# The unit cell of Bi₂Te₃ from three density-functional relaxations

## What was measured

"Unexplored photoluminescence from bulk and mechanically exfoliated few layers of Bi2Te3" (2018, doi:10.1038/s41598-018-27549-0) is mainly about red emission from crystals and thin flakes, but it also reports the unit cell. Flux-grown crystal was powdered, and its room-temperature X-ray pattern was fitted by the Rietveld method in the rhombohedral structure R-3m.

| quantity, as the paper describes it | measured | unit | conditions | method | source |
| --- | --- | --- | --- | --- | --- |
| a, hexagonal setting | 4.3866 ± 0.0002 | Å | room temperature | powder XRD, Rietveld refinement | this paper |
| c, hexagonal setting | 30.4978 ± 0.0013 | Å | room temperature | powder XRD, Rietveld refinement | this paper |

The errors are read here as standard uncertainties of the fit. Calibration may add more: the radiation is labelled Cu Kα1, yet the stated wavelength, 1.5418 Å, is the usual mean of the Kα doublet, and Kα1 is nearly 0.1 % shorter. A mix-up in the fit would shift both axes by that fraction.

The crystal consists of five-atom sheets, Te–Bi–Te–Bi–Te, strongly bonded inside and held together by van der Waals forces. The constant a therefore tests the bonding within a sheet, while c also tests the weak attraction between sheets.

## The plan

All relaxations were made with VASP 6.6.1, starting from a deposited cell with a = 4.39 Å and c = 30.50 Å, which agrees with the measured one.

PBE has no long-range dispersion and should leave the sheets too far apart. It was run with light settings: a 4×4×4 mesh, a 300 eV cutoff and the dataset Bi. PBE+D3(BJ) adds a pairwise attraction at almost no extra cost per step. PBEsol has no dispersion term either, but it is built for solids and usually gives shorter lattices than PBE for similar effort. These two used a 7×7×7 mesh, 600 eV and the dataset Bi_d.

Relaxations with AM05 and RPBE were planned but did not finish in time. An LDA relaxation and a further PBE relaxation, both with the finer mesh, cutoff and dataset, timed out; their last cells return below.

## Inputs and outputs

The first relaxation with PBE+D3(BJ) shows the essential lines. `ISIF = 3` frees cell and atoms together, and `IVDW = 12` switches on the dispersion correction.

Input file:

```
=== INCAR ===
ALGO     = Normal         # electronic algorithm
EDIFF    = 1E-6           # SCF threshold, eV
EDIFFG   = -0.01          # ionic threshold
ENCUT    = 600            # plane-wave cutoff, eV
GGA      = PE             # functional
IBRION   = 2              # ionic algorithm
ISIF     = 3              # what is computed and relaxed
ISMEAR   = 0              # smearing method
IVDW     = 12             # dispersion correction
LASPH    = T              # aspherical terms in the spheres
LCHARG   = F              # write CHGCAR
LREAL    = F              # projectors in reciprocal space
LWAVE    = F              # write WAVECAR
NELM     = 80             # most SCF steps
NSW      = 90             # ionic steps
PREC     = Accurate       # precision mode
SIGMA    = 0.03           # smearing width, eV
=== KPOINTS ===
k-points
0
Gamma
  7 7 7
=== POSCAR ===
Bi2Te3
1.0
    2.1930000000      1.2661291403     10.1656666667
   -2.1930000000      1.2661291403     10.1656666667
    0.0000000000     -2.5322582807     10.1656666667
Bi Te
2 3
Direct
    0.4000000000      0.4000000000      0.4000000000
    0.6000000000      0.6000000000      0.6000000000
    0.0000000000      0.0000000000      0.0000000000
    0.2095000000      0.2095000000      0.2095000000
    0.7905000000      0.7905000000      0.7905000000
=== PAW datasets ===
Bi_d Te (PBE set)
```

Run as:

```
mpirun -np 1 vasp_std > vasp.out
```

Output ([...] marks what is left out):

```
--- OSZICAR ---
   1 F= -.20573616E+02 E0= -.20573616E+02  d E =-.205736E+02
   2 F= -.20574384E+02 E0= -.20574384E+02  d E =-.767752E-03
   3 F= -.20574763E+02 E0= -.20574763E+02  d E =-.114625E-02
[...]
   6 F= -.20575094E+02 E0= -.20575094E+02  d E =-.331233E-03
   7 F= -.20575135E+02 E0= -.20575135E+02  d E =-.406030E-04
   8 F= -.20575222E+02 E0= -.20575222E+02  d E =-.128133E-03
--- OUTCAR ---
 Subroutine INISYM returns: Found 12 space group operations
 Found     44 irreducible k-points:
[...]
  in kB      -0.13915    -0.13915    -0.15436     0.00000     0.00000     0.00000
  external pressure =       -0.14 kB  Pullay stress =        0.00 kB
[...]
 VOLUME and BASIS-vectors are now :
  energy-cutoff  :      600.00
  volume of cell :      168.29
      direct lattice vectors                 reciprocal lattice vectors
     2.193665822  1.266513553 10.095491619     0.227928974  0.131594854  0.033018039
    -2.193665822  1.266513553 10.095491619    -0.227928974  0.131594854  0.033018039
     0.000000000 -2.533027106 10.095491619     0.000000000 -0.263189709  0.033018039
[...]
 POSITION                                       TOTAL-FORCE (eV/Angst)
      0.00000     -0.00000     12.11776         0.000000     -0.000000      0.002253
      0.00000     -0.00000     18.16871         0.000000      0.000000     -0.002253
      0.00000      0.00000      0.00000         0.000000     -0.000000      0.000000
      0.00000     -0.00000      6.33948         0.000000      0.000000     -0.007574
      0.00000     -0.00000     23.94700         0.000000     -0.000000      0.007574
[...]
  FREE ENERGIE OF THE ION-ELECTRON SYSTEM (eV)
  free  energy   TOTEN  =       -20.5752224256 eV
  energy  without entropy=      -20.5752224256  energy(sigma->0) =      -20.57522243
[...]
 reached required accuracy - stopping structural energy minimisation
[...]
```

Time: 72 min of wall time (71 min of CPU time) on 1 MPI rank of AMD EPYC 9R45 96, shared host; peak memory 1.2 GiB.

The run reports that it reached the required accuracy. The free energy equals the energy without entropy, so the 0.03 eV smearing does no harm despite the narrow gap of this material. The third components of the lattice vectors add up to c, about 0.01 Å above the final value, which comes from a second relaxation with the plane-wave basis rebuilt for the new cell.

For PBEsol, that second relaxation is shown. `GGA = PS` selects the functional, and there is no `IVDW` line.

Input:

```
=== INCAR ===
  ALGO = Normal
  EDIFF = 1E-7
  EDIFFG = -0.005
  ENCUT = 600
  GGA = PS
  IBRION = 2
  ISIF = 3
  ISMEAR = 0
  LASPH = True
  LCHARG = False
  LREAL = False
  LWAVE = False
  NELM = 80
  NSW = 90
  PREC = Accurate
  SIGMA = 0.03
=== KPOINTS ===
k-points
0
Gamma
  7 7 7
=== POSCAR ===
Bi2Te3
1.0
    2.1913939443      1.2652018836     10.0838518283
   -2.1913939443      1.2652018836     10.0838518283
    0.0000000000     -2.5304037673     10.0838518283
  Bi              Te
     2     3
Direct
     0.3999745826303973    0.3999745826303973    0.3999745826303973
     0.6000254173696027    0.6000254173696027    0.6000254173696028
     0.0000000000000000    0.0000000000000000    0.0000000000000000
     0.2096369417028061    0.2096369417028061    0.2096369417028061
     0.7903630582971940    0.7903630582971940    0.7903630582971940
=== PAW datasets ===
Bi_d Te (PBE set)
[the cell comes from an earlier relaxation]
```

Launched with:

```
mpirun -np 1 vasp_std > vasp.out
```

What it prints ([...] marks what is left out):

```
--- OSZICAR ---
N       E                     dE             d eps       ncg     rms          rms(c)
[...]
DAV:  14    -0.202972541420E+02    0.34724E-06   -0.24213E-06  2764   0.735E-03    0.221E-03
DAV:  15    -0.202972541063E+02    0.35759E-07   -0.41724E-07  2336   0.301E-03
   1 F= -.20297254E+02 E0= -.20297254E+02  d E =-.202973E+02
--- OUTCAR ---
 Subroutine INISYM returns: Found 12 space group operations
 Found     44 irreducible k-points:
[...]
  in kB       -0.0252197     -0.0252197     -0.0061616      0.0000000      0.0000000      0.0000000
  external PRESSURE =      -0.0188670 kB  Pullay stress =       0.0000000 kB
[...]
 VOLUME and BASIS-vectors are now :
  energy-cutoff  :      600.00
  volume of cell :      167.75
      direct lattice vectors                 reciprocal lattice vectors
     2.191393944  1.265201884 10.083851828     0.228165274  0.131731282  0.033056151
    -2.191393944  1.265201884 10.083851828    -0.228165274  0.131731282  0.033056151
     0.000000000 -2.530403767 10.083851828     0.000000000 -0.263462565  0.033056151
[...]
 POSITION                                       TOTAL-FORCE (eV/Angst)
      0.00000     -0.00000     12.09985         0.000000      0.000000     -0.003120
      0.00000     -0.00000     18.15170         0.000000     -0.000000      0.003120
      0.00000      0.00000      0.00000         0.000000     -0.000000     -0.000000
      0.00000     -0.00000      6.34184         0.000000     -0.000000      0.000558
      0.00000     -0.00000     23.90971         0.000000      0.000000     -0.000558
[...]
  FREE ENERGIE OF THE ION-ELECTRON SYSTEM (eV)
  free  energy   TOTEN  =       -20.2972541063 eV
  energy  without entropy=      -20.2972541045  energy(sigma->0) =      -20.29725411
[...]
 reached required accuracy - stopping structural energy minimisation
[...]
```

It took 36 min of wall time (35 min of CPU time) on 1 MPI rank of Intel Xeon Platinum 8488C (Sapphire Rapids), shared host; peak memory 1.2 GiB.

It stopped after one ionic step with a residual pressure of about −0.02 kB, so the cell was already at its minimum. The difference between the first components of the first two vectors is a.

Each of the two finer chains of relaxations took about two CPU hours on a single rank, and the coarse one about half an hour; the three ran on different processors, so these times compare only roughly.

## The comparison

The final cells stand beside the measured one here.

| quantity | unit | measured | PBE, coarse k mesh, 300 eV: value, miss | PBE+D3(BJ): value, miss | PBEsol: value, miss |
| --- | --- | --- | --- | --- | --- |
| lattice constant a | Å | 4.3866 ± 0.0002 | 4.446, +0.059 (+1.4 %) | 4.386, 0.000 | 4.383, −0.004 (−0.1 %) |
| lattice constant c | Å | 30.4978 ± 0.0013 | 32.004, +1.507 (+4.9 %) | 30.276, −0.222 (−0.7 %) | 30.252, −0.246 (−0.8 %) |

## Hits and misses

PBE+D3(BJ) and PBEsol both reproduce a to 0.1 % or better and give c too short by 0.7 and 0.8 %. The calculations have static nuclei, whereas the sample was at room temperature. Zero-point and thermal motion lengthen a layered chalcogenide by roughly 0.3 to 0.6 % across the layers, a size recalled rather than computed, which would account for much of the miss in c but probably not all.

The same correction spoils the match in a. An in-plane expansion of roughly 0.1 to 0.5 %, also recalled, would make the PBE+D3(BJ) value slightly too long, so its exact agreement is partly luck. The two levels differ by less than these allowances and cannot be ranked.

Nor is the shortfall in c confined to the gap between sheets. The Te–Te contacts across it are 3.614 Å with PBE+D3(BJ) and 3.628 Å with PBEsol, against 3.64 Å in the start structure; the longer Bi–Te bonds are also short, at 3.241 and 3.235 Å against 3.25 Å. Spin-orbit coupling, absent from these runs, could plausibly change such lengths by a few tenths of a percent in a bismuth compound, with a sign that these results do not reveal. The paper's main text gives the composition only as the amounts weighed in, and a small excess of either element might also matter slightly, although the authors take their photoemission data to suggest a crystal with few defects.

Coarse PBE is another case. It overshoots a by 1.4 % and c by 4.9 %, and thermal expansion would only widen both misses. Too low a cutoff normally shrinks a relaxed cell, so it is an unlikely culprit; the sparse mesh and the different Bi dataset may contribute. The unfinished PBE relaxation, run with the finer settings and Bi_d, had also swollen, from 169.36 to 178.18 Å³, while the unfinished LDA one had shrunk to 164.21 Å³. When that PBE run stopped, its a already lay beyond the coarse value, which points to the functional rather than the light settings. Its c had covered less than a third of the way from the start cell to the coarse value, with forces not yet small and the volume still growing. How much of the overshoot in c belongs to the functional stays open until that relaxation is completed.

## The setting that mattered most

For PBE that setting is, in all likelihood, `IVDW = 12`. From the same start cell, mesh, cutoff and datasets with which the unfinished PBE run swelled, the run with this line contracted to 168.29 Å³. PBEsol reaches nearly the same cell without it, so a good c here does not prove that a functional describes dispersion.

Results with r2SCAN are not shown here.
